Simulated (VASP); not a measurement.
# BiBrO (P4/nmm) in VASP: single point with HSE06

Aim: the single point of BiBrO with HSE06.

All numbers are computed with VASP 6.6.1; they aren't measurements. Logs are shortened: lines on timing, memory, paths and dates and some standing lists are left out, and cuts for length are marked.

**1. The cell of the first run**

Symmetry: P4/nmm, No. 129, tetragonal system. The conventional cell has a = 3.916 Å, b = 3.916 Å, c = 8.077 Å, α = 90.00°, β = 90.00°, γ = 90.00°. Bi (site symmetry 4mm) has 4 O at 2.32 Å and 4 Br at 3.18 Å within 3.2 Å. Br (site symmetry 4mm) has 6 Bi at 3.18 to 4.05 Å and 4 O at 3.42 Å and 8 Br at 3.71 to 3.92 Å within 4.2 Å. O (site symmetry -4m2) has 4 Bi at 2.32 Å and 4 O at 2.77 Å within 3.1 Å.

**2. Single point, HSE06**

Input file POSCAR:

```
BiBrO
1.0
    3.9160000000      0.0000000000      0.0000000000
    0.0000000000      3.9160000000      0.0000000000
    0.0000000000      0.0000000000      8.0770000000
Bi Br O
2 2 2
Direct
    0.0000000000      0.5000000000      0.1540000000
    0.5000000000      0.0000000000      0.8460000000
    0.0000000000      0.5000000000      0.6530000000
    0.5000000000      0.0000000000      0.3470000000
    0.0000000000      0.0000000000      0.0000000000
    0.5000000000      0.5000000000      0.0000000000
```

Input file INCAR.step1:

```
SYSTEM = BiBrO
  ALGO = Normal
  EDIFF = 1E-5
  ENCUT = 520
  GGA = PE
  ISIF = 2
  ISMEAR = 0
  LASPH = .True.
  LCHARG = .False.
  LREAL = .False.
  LUSENCCL = .False.
  LWAVE = .True.
  NBANDS = 37
  NELM = 100
  PREC = Accurate
  SIGMA = 0.01
```

Input file INCAR.step2:

```
SYSTEM = BiBrO
  ALGO = Normal
  EDIFF = 1E-6
  ENCUT = 520
  GGA = PE
  HFSCREEN = 0.2079
  ISIF = 2
  ISMEAR = 0
  ISTART = 1
  LASPH = .True.
  LCHARG = .False.
  LHFCALC = .True.
  LREAL = .False.
  LUSENCCL = .False.
  LWAVE = .False.
  NBANDS = 37
  NELM = 100
  PREC = Accurate
  PRECFOCK = Fast
  SIGMA = 0.01
```

Input file KPOINTS:

```
k-points
0
Gamma
  4 4 2
  0 0 0
```

Potentials or basis: VASP PAW PBE potentials, release 64 (Bi_d, Br, O).

The run is started by

```bash
$ cat potpaw_PBE.64/Bi_d/POTCAR potpaw_PBE.64/Br/POTCAR potpaw_PBE.64/O/POTCAR > POTCAR
$ cp INCAR.step1 INCAR
$ mpirun -np 1 vasp_std > vasp.out
$ cp INCAR.step2 INCAR
$ mpirun -np 1 vasp_std > vasp.out
```

OUTCAR:

```text
SYSTEM = BiBrO
   EDIFF = 1E-6
   ENCUT = 520
   GGA = PE
   HFSCREEN = 0.2079
   ISIF = 2
   ISMEAR = 0
   ISTART = 1
   LASPH = .True.
   LHFCALC = .True.
   LREAL = .False.
   NELM = 100
   PREC = Accurate
   PRECFOCK = Fast

 ion  position               nearest neighbor table
   1  0.000  0.500  0.154-   5 2.32   6 2.32   5 2.32   6 2.32   4 3.18   4 3.18   4 3.18   4 3.18
                             2 3.72   2 3.72   2 3.72   2 3.72
   2  0.500  0.000  0.846-   5 2.32   6 2.32   6 2.32   5 2.32   3 3.18   3 3.18   3 3.18   3 3.18
                             1 3.72   1 3.72   1 3.72   1 3.72
   3  0.000  0.500  0.653-   2 3.18   2 3.18   2 3.18   2 3.18
   4  0.500  0.000  0.347-   1 3.18   1 3.18   1 3.18   1 3.18
   5  0.000  0.000  0.000-   1 2.32   2 2.32   1 2.32   2 2.32
   6  0.500  0.500  0.000-   1 2.32   2 2.32   2 2.32   1 2.32

  LATTYP: Found a simple tetragonal cell.
 ALAT       =     3.9160000000
 C/A-ratio  =     2.0625638407

  Lattice vectors:

 A1 = (   3.9160000000,   0.0000000000,   0.0000000000)
 A2 = (   0.0000000000,   3.9160000000,   0.0000000000)
 A3 = (   0.0000000000,   0.0000000000,   8.0770000000)

Analysis of symmetry for initial positions (statically):
=====================================================================
 Subroutine PRICEL returns:
 Original cell was already a primitive cell.

 Routine SETGRP: Setting up the symmetry group for a
 simple tetragonal supercell.

 Subroutine GETGRP returns: Found 16 space group operations
 (whereof  8 operations were pure point group operations)
 out of a pool of 16 trial point group operations.

The static configuration has the point symmetry D_2d.
 The point group associated with its full space group is D_4h.

Analysis of symmetry for dynamics (positions and initial velocities):
=====================================================================
 Subroutine PRICEL returns:
 Original cell was already a primitive cell.

 Routine SETGRP: Setting up the symmetry group for a
 simple tetragonal supercell.

 Subroutine GETGRP returns: Found 16 space group operations
 (whereof  8 operations were pure point group operations)
 out of a pool of 16 trial point group operations.

The dynamic configuration has the point symmetry D_2d.
 The point group associated with its full space group is D_4h.

 Subroutine INISYM returns: Found 16 space group operations
 (whereof  8 operations are pure point group operations),
 and found     1 'primitive' translations

----------------------------------------------------------------------------------------

                                     Primitive cell

  volume of cell :     123.8612

  direct lattice vectors                    reciprocal lattice vectors
     3.916000000  0.000000000  0.000000000     0.255362615  0.000000000  0.000000000
     0.000000000  3.916000000  0.000000000     0.000000000  0.255362615  0.000000000
     0.000000000  0.000000000  8.077000000     0.000000000  0.000000000  0.123808345

  length of vectors
     3.916000000  3.916000000  8.077000000     0.255362615  0.255362615  0.123808345

  position of ions in fractional coordinates (direct lattice)
     0.000000000  0.500000000  0.154000000
     0.500000000  0.000000000  0.846000000
     0.000000000  0.500000000  0.653000000
     0.500000000  0.000000000  0.347000000
     0.000000000  0.000000000  0.000000000
     0.500000000  0.500000000  0.000000000

  ion indices of the primitive-cell ions
   primitive index   ion index
                 1           1
                 2           2
                 3           3
                 4           4
                 5           5
                 6           6

----------------------------------------------------------------------------------------

 KPOINTS: k-points

Automatic generation of k-mesh.
 Grid dimensions read from file:
 generate k-points for:    4    4    2

 Generating k-lattice:

  Cartesian coordinates                     Fractional coordinates (reciprocal lattice)
     0.063840654  0.000000000  0.000000000     0.250000000  0.000000000  0.000000000
     0.000000000  0.063840654  0.000000000     0.000000000  0.250000000  0.000000000
     0.000000000  0.000000000  0.061904172     0.000000000  0.000000000  0.500000000

  Length of vectors
     0.063840654  0.063840654  0.061904172

  Shift w.r.t. Gamma in fractional coordinates (k-lattice)
     0.000000000  0.000000000  0.000000000

 Subroutine IBZKPT returns following result:
 ===========================================

 Found     12 irreducible k-points:

 Following reciprocal coordinates:
            Coordinates               Weight
  0.000000  0.000000  0.000000      1.000000
  0.250000  0.000000  0.000000      4.000000
  0.500000  0.000000  0.000000      2.000000
  0.250000  0.250000  0.000000      4.000000
  0.500000  0.250000  0.000000      4.000000
  0.500000  0.500000  0.000000      1.000000
  0.000000  0.000000  0.500000      1.000000
  0.250000  0.000000  0.500000      4.000000
  0.500000  0.000000  0.500000      2.000000
  0.250000  0.250000  0.500000      4.000000
  0.500000  0.250000  0.500000      4.000000
  0.500000  0.500000  0.500000      1.000000
   k-points           NKPTS =     12   k-points in BZ     NKDIM =     32   number of bands    NBANDS=     37
   number of dos      NEDOS =    301   number of ions     NIONS =      6
   total plane-waves  NPLWV =  54000
   dimension x,y,z NGX =    30 NGY =   30 NGZ =   60
   dimension x,y,z NGXF=    60 NGYF=   60 NGZF=  120
   ions per type =               2   2   2
   NGX,Y,Z   is equivalent  to a cutoff of  12.74, 12.74, 12.35 a.u.
   NGXF,Y,Z  is equivalent  to a cutoff of  25.47, 25.47, 24.70 a.u.
 SYSTEM =  BiBrO
   PREC   = accura    normal or accurate (medium, high low for compatibility)
   ISTART =      1    job   : 0-new  1-cont  2-samecut
   ICHARG =      0    charge: 1-file 2-atom 10-const
   ISPIN  =      1    spin polarized calculation?
   LNONCOLLINEAR =      F non collinear calculations
   LSORBIT =      F    spin-orbit coupling
   LASPH  =      T    aspherical Exc in radial PAW
   ENCUT  =  520.0 eV  38.22 Ry    6.18 a.u.   7.28  7.28 15.02*2*pi/ulx,y,z
   NELM   =    100;   NELMIN=  2; NELMDL=  0     # of ELM steps
   EDIFF  = 0.1E-05   stopping-criterion for ELM
   LREAL  =      F    real-space projection
   EDIFFG = 0.1E-04   stopping-criterion for IOM
   NSW    =      0    number of steps for IOM
   IBRION =     -1    ionic relax: 0-MD 1-quasi-New 2-CG
   NFREE  =      0    steps in history (QN), initial steepest desc. (CG)
   ISIF   =      2    stress and relaxation
   ISYM   =      3    0-nonsym 1-usesym 2-fastsym
   POTIM  = 0.5000    time-step for ionic-motion
   TEBEG  =    0.0;   TEEND  =   0.0 temperature during run
   PSTRESS=    0.0 pullay stress
   NELECT =      56.0000    total number of electrons
   NUPDOWN=      -1.0000    fix difference up-down
   EMIN   =  10.00;   EMAX   =-10.00  energy-range for DOS
   EFERMI =   0.00;   METHOD = LEGACY
   ISMEAR =     0;   SIGMA  =   0.01  broadening in eV -4-tet -1-fermi 0-gaus
   EFERMI_NEDOS =   21; number of points for ismear=-14 and -15
   IALGO  =     38    algorithm
   IMIX   =      1    mixing-type and parameters
     AMIX     =   0.40;   BMIX     =  1.00
     AMIX_MAG =   1.60;   BMIX_MAG =  1.00
  volume/ion in A,a.u.               =      20.64       139.31
  Fermi-wavevector in a.u.,A,eV,Ry     =   1.256490  2.374422 21.480429  1.578767
  Thomas-Fermi vector in A             =   2.390195
   LORBIT       =      0    0 simple, 1 ext, 2 COOP (PROOUT), +10 PAW based schemes
   GGA     = PE    functional components
   LHFCALC =     T    Hartree Fock is set to
   PRECFOCK=fast      Normal, Fast or Accurate (Low or Medium for compatibility)
   ENCUT4O =  -1.0   cutoff for four orbital integrals eV
   NKREDX  =     1    reduce k-point grid by
   NKREDY  =     1    reduce k-point grid by
   NKREDZ  =     1    reduce k-point grid by
   AEXX    =    0.2500 exact exchange contribution
   HFSCREEN=    0.2079 screening length (either q_TF or 0.3 A-1)
   HFSCREENC=   0.2079 screening length for correlation (either q_TF or 0.3 A-1)
   ENCUTFOCK=  -1.0 apply spherical cutoff to Coloumb kernel
   IVDW    =     0    specifies the selected vdW correction
   LEPSILON=     F    determine dielectric tensor
   LRPA    =     F    only Hartree local field effects (RPA)
 non-spin polarized calculation
 Gauss-broadening in eV      SIGMA  =   0.01
  energy-cutoff  :      520.00
  volume of cell :      123.86
 maximum number of plane-waves:      3356
 NGX is ok and might be reduce to    30
  NGX = 16; NGY = 16; NGZ = 36

 number of electron      55.9999979 magnetization

 Free energy of the ion-electron system (eV)
  ---------------------------------------------------
  ext. energy  EPLUGINS =         0.00000000
  ---------------------------------------------------
  free energy    TOTEN  =       -34.43939321 eV

  energy without entropy =      -34.43939321  energy(sigma->0) =      -34.43939321

 E-fermi :   3.5871     XC(G=0):  -8.2976

 val. band max:        3.4617569633   @ k =   0.5000   0.0000   0.5000
 cond. band min:       6.6598558184   @ k =   0.0000   0.0000   0.5000
 fundamental gap:      3.1980988550
 Fermi energy:         3.5871088749

 k-point     1 :       0.0000    0.0000    0.0000
  band No.  band energies     occupation
      1     -20.4753      2.00000
      2     -20.2383      2.00000
      3     -20.2383      2.00000
      4     -20.2233      2.00000
      5     -20.2167      2.00000
      6     -20.1827      2.00000
[... 29 lines left out ...]
     36      12.8358      0.00000
     37      13.0110      0.00000

 k-point     2 :       0.2500    0.0000    0.0000
  band No.  band energies     occupation
      1     -20.4570      2.00000
      2     -20.2653      2.00000
      3     -20.2320      2.00000
      4     -20.2302      2.00000
      5     -20.2009      2.00000
      6     -20.1943      2.00000
[... 29 lines left out ...]
     36      13.4766      0.00000
     37      14.0648      0.00000
[... 358 lines left out ...]
     36      14.3491      0.00000
     37      15.0276      0.00000

 k-point    12 :       0.5000    0.5000    0.5000
  band No.  band energies     occupation
      1     -20.4625      2.00000
      2     -20.4625      2.00000
      3     -20.1953      2.00000
      4     -20.1953      2.00000
      5     -20.1589      2.00000
      6     -20.1589      2.00000
[... 29 lines left out ...]
     36      14.7818      0.00000
     37      15.8590      0.00000

------------------------ aborting loop because EDIFF is reached ----------------------------------------

  FORCE on cell =-STRESS in cart. coord.  units (eV):
  Direction    XX          YY          ZZ          XY          YZ          ZX
  --------------------------------------------------------------------------------------
  -------------------------------------------------------------------------------------
  Total        0.4508626      0.4508626      0.7060753      0.0000000      0.0000000      0.0000000
  in kB        5.8320249      5.8320249      9.1332667      0.0000000      0.0000000      0.0000000
  external PRESSURE =       6.9324388 kB  Pullay stress =       0.0000000 kB

 VOLUME and BASIS-vectors are now :
 -----------------------------------------------------------------------------
  energy-cutoff  :      520.00
  volume of cell :      123.86
      direct lattice vectors                 reciprocal lattice vectors
     3.916000000  0.000000000  0.000000000     0.255362615  0.000000000  0.000000000
     0.000000000  3.916000000  0.000000000     0.000000000  0.255362615  0.000000000
     0.000000000  0.000000000  8.077000000     0.000000000  0.000000000  0.123808345

 POSITION                                       TOTAL-FORCE (eV/Angst)
 -----------------------------------------------------------------------------------
      0.00000      1.95800      1.24386         0.000000      0.000000     -0.058412
      1.95800      0.00000      6.83314        -0.000000      0.000000      0.058412
      0.00000      1.95800      5.27428        -0.000000     -0.000000      0.151258
      1.95800      0.00000      2.80272         0.000000     -0.000000     -0.151258
      0.00000      0.00000      0.00000        -0.000000      0.000000      0.000000
      1.95800      1.95800      0.00000         0.000000     -0.000000      0.000000
 -----------------------------------------------------------------------------------
    total drift:                               -0.000002     -0.000001     -0.000022

  FREE ENERGIE OF THE ION-ELECTRON SYSTEM (eV)
  ---------------------------------------------------
  free  energy   TOTEN  =       -34.4393932129 eV

  energy  without entropy=      -34.4393932129  energy(sigma->0) =      -34.43939321
```

It took 10 min on 1 × NVIDIA H100 80GB with 1 thread of Intel Xeon Platinum 8481C at 2.70GHz (Sapphire Rapids), shared host; peak memory 1.2 GiB.

What came out:

* Free energy: -34.4394 eV
* Pressure: 0.7 GPa
* Largest force: 0.151 eV/Å
* Band gap on the k mesh: 3.20 eV (least direct gap 3.29 eV)

Forces on the atoms (eV/Å):
```
Bi   0.000  0.000 -0.058
Bi   0.000  0.000  0.058
Br   0.000  0.000  0.151
Br   0.000  0.000 -0.151
O    0.000  0.000  0.000
O    0.000  0.000  0.000
```

Levels at points of the mesh, in eV from the valence-band top:
| k point | band 26 | band 27 | band 28 | band 29 | band 30 | band 31 |
| --- | --- | --- | --- | --- | --- | --- |
| (0.00, 0.00, 0.00) | -0.79 | -0.79 | -0.60 | 3.43 | 4.35 | 6.15 |
| (0.50, 0.00, 0.00) | -0.55 | -0.03 | -0.03 | 5.49 | 5.49 | 6.07 |
| (0.50, 0.50, 0.00) | -1.24 | -0.83 | -0.83 | 4.43 | 4.43 | 6.36 |
| (0.00, 0.00, 0.50) | -0.48 | -0.48 | -0.09 | 3.20 | 3.61 | 5.97 |
| (0.50, 0.00, 0.50) | -0.56 | 0.00 | 0.00 | 5.30 | 5.30 | 6.12 |
| (0.50, 0.50, 0.50) | -1.30 | -1.19 | -1.19 | 5.13 | 5.13 | 6.61 |

Caveat: the PAW data sets were made with another functional, which shifts forces and pressure a little; spin-orbit coupling is left out, which moves the levels of the heavy elements. A k mesh can miss the band edges.
